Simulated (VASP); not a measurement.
**ZrPbO3 under strain**

Aim: follow the gap and pressure of ZrPbO3 through compression, expansion and shear. All runs use LDA. Left out of this account: 1 further run (self-consistent run: a reference on another mesh). The start is a computed cell from the Materials Project.

Calculated with VASP 6.6.1; LDA; plane waves and PAW (Zr_sv, Pb_d, O).

### Step 1. Starting point

The structure is cubic, space group Pm-3m (No. 221). The conventional cell has a = 4.209 Å, b = 4.209 Å, c = 4.209 Å, α = 90.00°, β = 90.00°, γ = 90.00°. Nearest to Zr lie 6 O at 2.10 Å. Nearest to Pb lie 12 O at 2.98 Å. Nearest to O lie 2 Zr at 2.10 Å. Farther neighbours and most contacts between anions are not listed.

As a file:

```
Zr Pb O
1.0
     4.20893    0.00000    0.00000
     0.00000    4.20893    0.00000
     0.00000    0.00000    4.20893
Zr Pb O
1 1 3
Direct
  0.00000 0.00000 0.00000
  0.50000 0.50000 0.50000
  0.50000 0.00000 0.00000
  0.00000 0.00000 0.50000
  0.00000 0.50000 0.00000
```

### Step 2. Bands, cell as listed

Levels along the symmetry lines show where the bands peak and cross; KPOINTS_OPT computes them in the converged potential. LDA, the lowest rung, knows the local density alone.

INCAR

```
SYSTEM = ZrPbO3
PREC = Accurate
ENCUT = 520
EDIFF = 1E-06
NELM = 100
ISMEAR = -1
SIGMA = 0.05
LREAL = .FALSE.
ALGO = Normal
GGA = CA
NBANDS = 37
LASPH = .TRUE.
LORBIT = 11
LWAVE = .FALSE.
LCHARG = .FALSE.
KPAR = 4
```

POSCAR

```
ZrPbO3
1.0
    4.2089330000      0.0000000000      0.0000000000
    0.0000000000      4.2089330000      0.0000000000
    0.0000000000      0.0000000000      4.2089330000
Zr Pb O
1 1 3
Direct
    0.0000000000      0.0000000000      0.0000000000
    0.5000000000      0.5000000000      0.5000000000
    0.5000000000      0.0000000000      0.0000000000
    0.0000000000      0.0000000000      0.5000000000
    0.0000000000      0.5000000000      0.0000000000
```

KPOINTS

```
Automatic mesh
0
Gamma
6 6 6
0 0 0
```

KPOINTS_OPT

```
Line mode
16
Line-mode
Reciprocal
  0.00000000   0.00000000   0.00000000 GAMMA
  0.00000000   0.50000000   0.00000000 X

  0.00000000   0.50000000   0.00000000 X
  0.50000000   0.50000000   0.00000000 M

  0.50000000   0.50000000   0.00000000 M
  0.00000000   0.00000000   0.00000000 GAMMA

  0.00000000   0.00000000   0.00000000 GAMMA
  0.50000000   0.50000000   0.50000000 R

  0.50000000   0.50000000   0.50000000 R
  0.00000000   0.50000000   0.00000000 X

  0.50000000   0.50000000   0.00000000 M
  0.50000000   0.50000000   0.50000000 R
```

The projector-augmented-wave data sets are Zr_sv, Pb_d and O (LDA family, release 64).

Started as:

```console
> mpirun -np 4 vasp_std
```

Output:

```text
[banner, memory and clock lines left out]
running    4 mpi-ranks, on    1 nodes
 distrk:  each k-point on    1 cores,    4 groups
 distr:  one band on    1 cores,    1 groups

 POSCAR found type information on POSCAR ZrPbO
 POSCAR found :  3 types and       5 ions
 LDA part: xc-table for (Slater(with rela. corr.)+CA(PZ))
 , standard interpolation
 POSCAR, INCAR and KPOINTS ok, starting setup
 FFT: planning ... GRIDC
 FFT: planning ... GRID_SOFT
 FFT: planning ... GRID
 WAVECAR not read
 entering main loop
       N       E                     dE             d eps       ncg     rms          rms(c)
DAV:   1     0.502819417746E+03    0.50282E+03   -0.21759E+04  1485   0.134E+03
DAV:   2     0.610104739191E+01   -0.49672E+03   -0.45289E+03  1594   0.396E+02
DAV:   3    -0.483946559177E+02   -0.54496E+02   -0.52998E+02  1725   0.137E+02
DAV:   4    -0.513082863878E+02   -0.29136E+01   -0.28938E+01  2358   0.282E+01
DAV:   5    -0.513954294823E+02   -0.87143E-01   -0.87038E-01  1955   0.393E+00    0.281E+01
DAV:   6    -0.435205923726E+02    0.78748E+01   -0.26069E+01  1977   0.322E+01    0.104E+01
DAV:   7    -0.431358029682E+02    0.38479E+00   -0.27268E+00  1791   0.929E+00    0.918E+00
DAV:   8    -0.430776425549E+02    0.58160E-01   -0.10497E+00  1884   0.902E+00    0.667E+00
DAV:   9    -0.429868824983E+02    0.90760E-01   -0.17451E-01  1897   0.326E+00    0.417E-01
DAV:  10    -0.429879491672E+02   -0.10667E-02   -0.17387E-02  2134   0.105E+00    0.720E-01
DAV:  11    -0.429868257933E+02    0.11234E-02   -0.44741E-03  1958   0.573E-01    0.869E-02
DAV:  12    -0.429868184980E+02    0.72954E-05   -0.12590E-04  1771   0.656E-02    0.556E-03
DAV:  13    -0.429868191377E+02   -0.63970E-06   -0.33809E-06  1911   0.118E-02
   1 F= -.42986819E+02 E0= -.42986819E+02  d E =-.601078E-10
 Start KPOINTS_OPT (optional k-point list driver)
k-point batch [1-20\96]
       N       E                     dE             ncg
DAV:   1     0.392561798702E+04   -0.74012E+04     1480
DAV:   2    -0.546053642707E+04   -0.93862E+04     1610
DAV:   3    -0.647224706705E+04   -0.10117E+04     1721
DAV:   4    -0.652362865415E+04   -0.51382E+02     2206
DAV:   5    -0.652549505105E+04   -0.18664E+01     2093
DAV:   6    -0.652552060561E+04   -0.25555E-01     1981
DAV:   7    -0.652552138221E+04   -0.77660E-03     1998
DAV:   8    -0.652552139062E+04   -0.84091E-05     1687
DAV:   9    -0.652552139084E+04   -0.21833E-06     1199
[...]
k-point batch [81-96\96]
       N       E                     dE             ncg
DAV:   1     0.709381423486E+04   -0.21237E+05     1192
DAV:   2    -0.485154594006E+03   -0.75790E+04     1245
DAV:   3    -0.135110827512E+04   -0.86595E+03     1428
DAV:   4    -0.140486588107E+04   -0.53758E+02     1871
DAV:   5    -0.140606644278E+04   -0.12006E+01     1544
DAV:   6    -0.140609203770E+04   -0.25595E-01     1690
DAV:   7    -0.140609264721E+04   -0.60951E-03     1563
DAV:   8    -0.140609265869E+04   -0.11478E-04     1531
DAV:   9    -0.140609265888E+04   -0.18616E-06      979
```

Elapsed: 1.7 min, on 4 MPI ranks of AMD EPYC 7R43, shared host; peak memory 0.77 GiB; 6.6 min of CPU time.

The logs omit lines about the potential files and the build; timing stands in the text.

From OUTCAR (step 2):

```text
ion  position               nearest neighbor table
   1  0.000  0.000  0.000-   3 2.10   4 2.10   5 2.10   4 2.10   5 2.10   3 2.10   2 3.65   2 3.65
                             2 3.65   2 3.65   2 3.65   2 3.65   2 3.65   2 3.65
   2  0.500  0.500  0.500-   3 2.98   4 2.98   5 2.98   3 2.98   5 2.98   3 2.98   4 2.98   3 2.98
                             4 2.98   5 2.98   5 2.98   4 2.98   1 3.65   1 3.65   1 3.65   1 3.65
   3  0.500  0.000  0.000-   1 2.10   1 2.10   2 2.98   2 2.98   2 2.98   2 2.98
   4  0.000  0.000  0.500-   1 2.10   1 2.10   2 2.98   2 2.98   2 2.98   2 2.98
   5  0.000  0.500  0.000-   1 2.10   1 2.10   2 2.98   2 2.98   2 2.98   2 2.98

  LATTYP: Found a simple cubic cell.
 ALAT       =     4.2089330000

 Subroutine GETGRP returns: Found 48 space group operations
 (whereof 48 operations were pure point group operations)

The static configuration has the point symmetry O_h .

 Found     20 irreducible k-points:

   k-points           NKPTS =     20   k-points in BZ     NKDIM =     20   number of bands    NBANDS=     37

   dimension x,y,z NGX =    32 NGY =   32 NGZ =   32
   dimension x,y,z NGXF=    64 NGYF=   64 NGZF=   64

   ENCUT  =  520.0 eV  38.22 Ry    6.18 a.u.   7.83  7.83  7.83*2*pi/ulx,y,z

   NELECT =      44.0000    total number of electrons

 k-points in reciprocal lattice and weights: Automatic mesh
   0.00000000  0.00000000  0.00000000       0.005
   0.16666667  0.00000000  0.00000000       0.028
   0.33333333  0.00000000  0.00000000       0.028
   0.50000000  0.00000000  0.00000000       0.014
   0.16666667  0.16666667  0.00000000       0.056
   0.33333333  0.16666667  0.00000000       0.111
   0.50000000  0.16666667  0.00000000       0.056
   0.33333333  0.33333333  0.00000000       0.056
   0.50000000  0.33333333  0.00000000       0.056
[...]
0.50000000  0.50000000  0.33333333       0.028
   0.50000000  0.50000000  0.50000000       0.005

 average (electrostatic) potential at core
       1 -76.8999       2 -91.5448       3 -69.4229       4 -69.4229       5 -69.4229

 E-fermi :   5.9322

 k-point     1 :       0.0000    0.0000    0.0000
  band No.  band energies     occupation
    ...
     18       3.8253      2.00000
     19       3.8253      2.00000
     20       4.3254      2.00000
     21       4.3254      2.00000
     22       4.3254      2.00000
     23       8.2889      0.00000
     24       8.2889      0.00000
     25       8.2889      0.00000
     26      10.8388      0.00000
     27      10.8388      0.00000
    ...

 k-point     2 :       0.1667    0.0000    0.0000
  band No.  band energies     occupation
    ...
     18       3.6432      2.00000
     19       3.7630      2.00000
     20       3.7874      2.00000
     21       4.2858      2.00000
     22       4.2858      2.00000
     23       8.3005      0.00000
     24       8.7785      0.00000
     25       8.7785      0.00000
     26       9.6205      0.00000
     27      10.7151      0.00000
    ...

 k-point     3 :       0.3333    0.0000    0.0000
  band No.  band energies     occupation
    ...
     18       3.3423      2.00000
     19       3.6437      2.00000
     20       4.0683      2.00000
     21       4.2864      2.00000
     22       4.2864      2.00000
     23       7.8884      0.00000
     24       8.3240      0.00000
     25       9.4874      0.00000
     26       9.4874      0.00000
     27      10.7298      0.00000
    ...

  Total       -5.0297914     -5.0297914     -5.0297914     -0.0000000      0.0000000     -0.0000000
  in kB     -108.0797971   -108.0797971   -108.0797971     -0.0000000      0.0000000     -0.0000000
  external PRESSURE =    -108.0797971 kB  Pullay stress =       0.0000000 kB

  energy-cutoff  :      520.00
  volume of cell :       74.56
      direct lattice vectors                 reciprocal lattice vectors
     4.208933000  0.000000000  0.000000000     0.237589907  0.000000000  0.000000000
     0.000000000  4.208933000  0.000000000     0.000000000  0.237589907  0.000000000
     0.000000000  0.000000000  4.208933000     0.000000000  0.000000000  0.237589907

 POSITION                                       TOTAL-FORCE (eV/Angst)
 -----------------------------------------------------------------------------------
      0.00000      0.00000      0.00000         0.000000      0.000000      0.000000
      2.10447      2.10447      2.10447         0.000000      0.000000      0.000000
      2.10447      0.00000      0.00000         0.000000      0.000000      0.000000
      0.00000      0.00000      2.10447         0.000000      0.000000      0.000000
      0.00000      2.10447      0.00000         0.000000      0.000000      0.000000
 -----------------------------------------------------------------------------------
    total drift:                                0.000000      0.000000     -0.000000

  FREE ENERGIE OF THE ION-ELECTRON SYSTEM (eV)
  ---------------------------------------------------
  free  energy   TOTEN  =       -42.9868191377 eV

  energy  without entropy=      -42.9868191376  energy(sigma->0) =      -42.98681914

 total charge
# of ion       s       p       d       tot
------------------------------------------
    1        2.199   6.081   1.401   9.681
    2        1.511   0.320   9.839  11.670
    3        1.557   3.418   0.000   4.975
    4        1.557   3.418   0.000   4.975
    5        1.557   3.418   0.000   4.975
--------------------------------------------------
tot          8.381  16.654  11.240  36.276

[... 3 further parts left out ...]
```

Spin-orbit coupling is off here; with elements this heavy it splits and shifts levels by tenths of an eV or more. At this level the cell is under a tension of 10.8 GPa, so at these settings it is away from equilibrium.

Numbers from this step:

```
SCF cycles                        : 13
electrons                         : 44
bands                             : 37
irreducible k-points              : 20
symmetry operations               : 48
free energy (TOTEN)               : -42.99 eV
Fermi energy                      : 5.932 eV
pressure                          : -10.81 GPa
metallic                          : no
least gap on mesh and path        : 2.166 eV
least direct gap on mesh and path : 2.307 eV
valence top at k                  : 0.5, 0.5, 0
conduction bottom at k            : 0.5, 0, 0
least direct gap at k             : 0.5, 0, 0
```

The electronic bands at the labelled points (eV, zero at the valence-band top; v1 is the highest filled band, c1 the lowest empty one):

```csv
point,v4,v3,v2,v1,c1,c2,c3,c4
Γ,-0.96,-0.46,-0.46,-0.46,3.50,3.50,3.50,6.05
0.53 of the way,-1.10,-0.99,-0.51,-0.51,3.53,3.76,4.48,4.48
X,-1.20,-0.49,-0.49,-0.14,2.17,3.55,4.79,4.79
0.47 of the way,-1.64,-0.82,-0.73,-0.44,3.13,4.46,4.51,4.54
M,-2.00,-1.68,-0.87,0.00,4.05,4.17,4.17,5.59
0.53 of the way,-1.50,-0.68,-0.68,-0.66,3.72,4.25,4.49,4.85
Γ,-0.96,-0.46,-0.46,-0.46,3.50,3.50,3.50,6.05
0.53 of the way,-1.46,-0.69,-0.69,-0.47,2.90,4.95,4.95,5.47
R,-3.53,-0.02,-0.02,-0.02,5.33,5.33,5.33,6.84
0.47 of the way,-2.11,-0.63,-0.57,-0.32,3.77,3.89,5.34,5.59
X,-1.20,-0.49,-0.49,-0.14,2.17,3.55,4.79,4.79
jump to M,-2.00,-1.68,-0.87,0.00,4.05,4.17,4.17,5.59
0.47 of the way,-2.24,-0.61,-0.61,-0.01,4.43,4.43,4.75,6.14
R,-3.53,-0.02,-0.02,-0.02,5.33,5.33,5.33,6.84
```

Of the projections kept (Zr, Pb, O), the largest for each band there; the rest of the weight can lie on other orbitals:

```csv
point,v4,v3,v2,v1,c1,c2,c3,c4
Γ,O 1.00,O 0.94,O 0.94,O 0.94,Zr 0.99,Zr 0.99,Zr 0.99,Pb 0.69
X,O 0.98,O 0.96,O 0.96,O 0.79,Pb 0.78,Zr 1.00,Pb 0.40,Pb 0.40
M,O 0.80,O 0.54,O 0.90,O 1.00,Pb 1.00,Pb 0.51,Pb 0.51,Zr 0.77
Γ,O 1.00,O 0.94,O 0.94,O 0.94,Zr 0.99,Zr 0.99,Zr 0.99,Pb 0.69
R,O 0.76,O 1.00,O 1.00,O 1.00,Pb 0.58,Pb 0.58,Pb 0.58,Zr 0.75
X,O 0.98,O 0.96,O 0.96,O 0.79,Pb 0.78,Zr 1.00,Pb 0.40,Pb 0.40
```

The gap is 2.17 eV, indirect, from M to X.

(Continued in part 2 of 4.)

[Lines on the potential files, build, host, timing and source positions are cut from VASP's logs without a mark.]

[Logs are printed without paths, hosts, clocks, repeated set-up lines and the standing remarks that a program may print on its own settings, such as how far it seeks lower states.]

[Hosts, paths, dates, database ids (printed as entryN), source tags and the programs' standing remarks are cut or masked in the printed files.]

[A measured line is paired with the nearest computed mode of its activity, which favours agreement.]

[In band tables of VASP the shares of atoms and orbitals are scaled to a sum of 1 inside the atoms' spheres.]
